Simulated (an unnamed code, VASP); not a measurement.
# InGaSe2: VASP beside the unnamed code, part 2 of 2

One calculation is typed for both programs; each brings its own data sets. How far apart do they land? Of the first pair: The structure shown is the start of the unnamed-code relaxation below; VASP solves that cell, so the two are compared at the walk's first step.

VASP 6.6.1 and the unnamed code.

So far: The starting structure; the unnamed code: relaxation, PBE; VASP: single point, PBE, start cell, pair 1.

## 3. VASP: single point, PBE, start cell, pair 1 (continued)

Level of this step: PBE; plane waves and PAW (In_d, Se, Ga_d) (VASP).

Numbers of over 12 decimals in the logs are rounded to 6 here.

OUTCAR, selected parts (step 3):

```text
ion  position               nearest neighbor table
   1  0.000  0.000  0.346-   4 2.53   2 2.56   2 2.56   2 2.56
   2  0.667  0.667  0.381-   1 2.56   1 2.56   1 2.56
   3  0.667  0.667  0.235-   4 2.56   4 2.56   4 2.56
   4  0.000  0.000  0.271-   1 2.53   3 2.56   3 2.56   3 2.56

  LATTYP: Found a hexagonal cell.
 ALAT       =     3.9145421592
 C/A-ratio  =     8.5942786236

 Subroutine GETGRP returns: Found  6 space group operations
 (whereof  6 operations were pure point group operations)

The static configuration has the point symmetry C_3v.

 Found     10 irreducible k-points:

   k-points           NKPTS =     10   k-points in BZ     NKDIM =     10   number of bands    NBANDS=     25

   dimension x,y,z NGX =    28 NGY =   28 NGZ =  224
   dimension x,y,z NGXF=    56 NGYF=   56 NGZF=  448

   ENCUT  =  400.0 eV  29.40 Ry    5.42 a.u.   6.38  6.38 54.86*2*pi/ulx,y,z

   NELECT =      38.0000    total number of electrons

 k-points in reciprocal lattice and weights: Automatic mesh
   0.00000000  0.00000000  0.00000000       0.016
   0.12500000  0.00000000  0.00000000       0.094
   0.25000000  0.00000000  0.00000000       0.094
   0.37500000 -0.00000000  0.00000000       0.094
   0.50000000  0.00000000  0.00000000       0.047
   0.25000000  0.12500000  0.00000000       0.094
   0.37500000  0.12500000  0.00000000       0.188
   0.50000000  0.12500000  0.00000000       0.188
   0.50000000  0.25000000  0.00000000       0.094
  -0.37500000  0.25000000  0.00000000       0.094

 dipolmoment           0.000000      0.000000     -0.022301 electrons x Angstroem

 average (electrostatic) potential at core
       1-104.4047       2 -61.3680       3 -61.1748       4 -73.4291

 E-fermi :  -2.8126

 k-point     1 :       0.0000    0.0000    0.0000
  band No.  band energies     occupation
    ...
     15      -4.4422      2.00000
     16      -4.4422      2.00000
     17      -4.1749      2.00000
     18      -4.1749      2.00000
     19      -3.7657      2.00000
     20      -2.0600      0.00000
     21      -0.9172      0.00000
     22       0.9639      0.00000
     23       0.9639      0.00000
     24       1.5965      0.00000
    ...

 k-point     2 :       0.1250    0.0000    0.0000
  band No.  band energies     occupation
    ...
     15      -5.3376      2.00000
     16      -5.0200      2.00000
     17      -4.6571      2.00000
     18      -4.3682      2.00000
     19      -3.6727      2.00000
     20      -1.2777      0.00000
     21      -0.2845      0.00000
     22       0.5012      0.00000
     23       1.1835      0.00000
     24       1.6889      0.00000
    ...

 k-point     3 :       0.2500    0.0000    0.0000
  band No.  band energies     occupation
    ...
     15      -6.4591      2.00000
     16      -5.5995      2.00000
     17      -5.1081      2.00000
     18      -4.7674      2.00000
     19      -3.8292      2.00000
     20      -1.0879      0.00000
     21      -0.6725      0.00000
     22       1.2128      0.00000
     23       1.4335      0.00000
     24       1.4766      0.00000
    ...

  Total        1.6612693      1.6612686      3.1633985     -0.0000002     -0.0000000      0.0000000
  in kB        5.9616644      5.9616620     11.3522358     -0.0000009     -0.0000000      0.0000000
  external PRESSURE =       7.7585207 kB  Pullay stress =       0.0000000 kB

  energy-cutoff  :      400.00
  volume of cell :      446.46
      direct lattice vectors                 reciprocal lattice vectors
     3.914543000  0.000000000  0.000000000     0.255457661 -0.147488542  0.000000000
     1.957271000  3.390093000  0.000000000     0.000000000  0.294977158  0.000000000
     0.000000000  0.000000000 33.642666000     0.000000000  0.000000000  0.029724160

 POSITION                                       TOTAL-FORCE (eV/Angst)
 -----------------------------------------------------------------------------------
      0.00000      0.00000     11.63508         0.000000      0.000000     -0.444902
      3.91454      2.26006     12.83310         0.000000      0.000000      1.288540
      3.91454      2.26006      7.91177        -0.000000      0.000000      0.362283
      0.00000      0.00000      9.10873        -0.000000      0.000000     -1.205921
 -----------------------------------------------------------------------------------
    total drift:                                0.000010     -0.000014      0.003502

  FREE ENERGIE OF THE ION-ELECTRON SYSTEM (eV)
  ---------------------------------------------------
  free  energy   TOTEN  =       -14.4240375098 eV

  energy  without entropy=      -14.4240374941  energy(sigma->0) =      -14.42403750

 vacuum level on the upper side and lower side of the slab         1.992         2.296

 total charge
# of ion       s       p       d       tot
------------------------------------------
    1        0.865   0.774   9.902  11.541
    2        1.466   2.399   0.028   3.893
    3        1.470   2.308   0.023   3.801
    4        0.906   0.680   9.976  11.562
--------------------------------------------------
tot          4.707   6.161  19.929  30.797

[... 3 further parts left out ...]
```

## 4. Comparison

Known differences besides the potentials themselves: the unnamed code cuts the interaction across the vacuum, VASP repeats the sheet with a dipole correction (LDIPOL); the data sets hold 58 valence electrons in the unnamed code (on its default PAW (the set named soft_2) files) and 38 in VASP; the cutoff is 420 eV in the unnamed code and 400 eV in VASP. Total energies have different zeros and are not compared.

Forces (eV/Å; atoms numbered as in POSCAR):

```
atom       unnamed x, y, z          VASP x, y, z
 In1  0.000, 0.000, -0.427  0.000, 0.000, -0.445
 Se2   0.000, 0.000, 1.267   0.000, 0.000, 1.289
 Se3   0.000, 0.000, 0.384   0.000, 0.000, 0.362
 Ga4  0.000, 0.000, -1.224  0.000, 0.000, -1.206
```

The forces differ by 11 meV/Å r.m.s., which is 2.1 % of the r.m.s. force of 0.536 eV/Å (both taken over all components). Where the cell holds vacuum, a pressure given here is an average over it and none of the material.

## 5. The unnamed code: relaxation, PBE

This run makes the geometry at which the two programs are then compared.

The structure compared here is the end of the unnamed-code relaxation.

This is the run of step 2 again, met here at its other cell.

## 6. VASP: single point, PBE, relaxed cell, pair 2

The same cell, functional, mesh and smearing now go to VASP, with its own data sets.

The input, INCAR:

```
SYSTEM = InGaSe2
PREC = Accurate
ENCUT = 400
EDIFF = 1E-06
NELM = 120
ISMEAR = -1
SIGMA = 0.05
LREAL = .FALSE.
ALGO = Normal
GGA = PE
NBANDS = 25
LORBIT = 11
LWAVE = .FALSE.
LCHARG = .FALSE.
ISIF = 2
LDIPOL = .TRUE.
IDIPOL = 3
DIPOL = 0.5 0.5 0.308
LVHAR = .TRUE.
LASPH = .TRUE.
GGA_COMPAT = .FALSE.
EFERMI = MIDGAP
NELMDL = -8
KPAR = 2
```

The input, POSCAR:

```
InGaSe2
1.0
    3.9426858293      0.0000000000      0.0000000000
    1.9713429146      3.4144660873      0.0000000000
    0.0000000000      0.0000000000     33.6426663370
In Se Ga
1 2 1
Direct
    0.0000000000      0.0000000000      0.3460487238
    0.6666666667      0.6666666667      0.3860884109
    0.6666666667      0.6666666667      0.2338183889
    0.0000000000      0.0000000000      0.2672606172
```

The input, KPOINTS:

```
Automatic mesh
0
Gamma
8 8 1
0 0 0
```

The projector-augmented-wave data sets are In_d, Se and Ga_d (PBE family, release 64).

On the command line:

```
mpirun -np 2 vasp_std
```

Log:

```text
[... set-up lines as in an earlier step ...]
 entering main loop
       N       E                     dE             d eps       ncg     rms          rms(c)
DAV:   1     0.251219362718E+03    0.25122E+03   -0.13816E+04   588   0.100E+03
DAV:   2     0.160677358938E+02   -0.23515E+03   -0.23148E+03   627   0.257E+02
DAV:   3    -0.137523349836E+02   -0.29820E+02   -0.29596E+02   652   0.104E+02
DAV:   4    -0.149412984621E+02   -0.11890E+01   -0.11868E+01   696   0.255E+01
[...]
DAV:  23    -0.145927223401E+02   -0.34553E-05   -0.15160E-07   411   0.116E-03    0.338E-04
DAV:  24    -0.145927235398E+02   -0.11997E-05   -0.18536E-08   397   0.841E-04    0.131E-04
DAV:  25    -0.145927241990E+02   -0.65916E-06   -0.89686E-09   365   0.579E-04
   1 F= -.14592724E+02 E0= -.14592724E+02  d E =-.157593E-06
```

OUTCAR, selected parts (step 6):

```text
  Total       -0.0129070     -0.0129070     -0.0230059      0.0000000     -0.0000000      0.0000000
  in kB       -0.0456595     -0.0456595     -0.0813851      0.0000000     -0.0000000      0.0000000
  external PRESSURE =      -0.0575680 kB  Pullay stress =       0.0000000 kB

 POSITION                                       TOTAL-FORCE (eV/Angst)
 -----------------------------------------------------------------------------------
      0.00000      0.00000     11.64200        -0.000000     -0.000000     -0.012675
      3.94269      2.27631     12.98904         0.000000      0.000000      0.018735
      3.94269      2.27631      7.86627         0.000000      0.000000     -0.020846
      0.00000      0.00000      8.99136        -0.000000     -0.000000      0.014786
 -----------------------------------------------------------------------------------
    total drift:                               -0.000001     -0.000000     -0.003614

  FREE ENERGIE OF THE ION-ELECTRON SYSTEM (eV)
  ---------------------------------------------------
  free  energy   TOTEN  =       -14.5927241990 eV

  energy  without entropy=      -14.5927240414  energy(sigma->0) =      -14.59272412

[... 1 part as in an earlier step ...]

[... 2 further parts left out ...]
[key lines of the parts left out:]
E-fermi :  -3.0299
```

## 7. Differences

What differs besides the data sets and the points named for the pairs above, as far as they apply: the data sets hold 58 valence electrons in the unnamed code (on its default PAW (the set named soft_2) files) and 38 in VASP. Total energies have different zeros and are not compared.

Both answers:

```
              quantity  unnamed  VASP  difference
gap on the k mesh (eV)   1.390  1.375      +0.015
```

The largest component of a force difference here is 22 meV/Å. A gap on the mesh is an upper bound, since the band edges may lie between its points. Where the cell holds vacuum, a pressure given here is an average over it and none of the material.

## 8. Results

```
r.m.s. force difference (single point, PBE, start cell, pair 1)           : 2.1 % of the r.m.s. force
difference in gap on the k mesh (single point, PBE, relaxed cell, pair 2) : 0.015 eV
r.m.s. force difference (single point, PBE, relaxed cell, pair 2)         : 9.6 meV/Å
```

What this shows: The r.m.s. force difference is 9.6 meV/Å (single point, PBE, relaxed cell, pair 2), within the 12 meV/Å picked in this series as the mark of a large difference. The data sets hold unlike numbers of valence electrons (58 in the unnamed code and 38 in VASP), so part of the differences may come from the potentials. How closely two codes agree says nothing of how well the functional describes the real material.

[Lines on the potential files, build, host, timing and source positions are cut from VASP's logs without a mark.]

[Logs are printed without paths, hosts, clocks, repeated set-up lines and the standing remarks that a program may print on its own settings, such as how far it seeks lower states.]

[Hosts, paths, dates, database ids (printed as entryN), source tags and the programs' standing remarks are cut or masked in the printed files.]

[VASP runs that did not converge can be left out without a line of their own.]
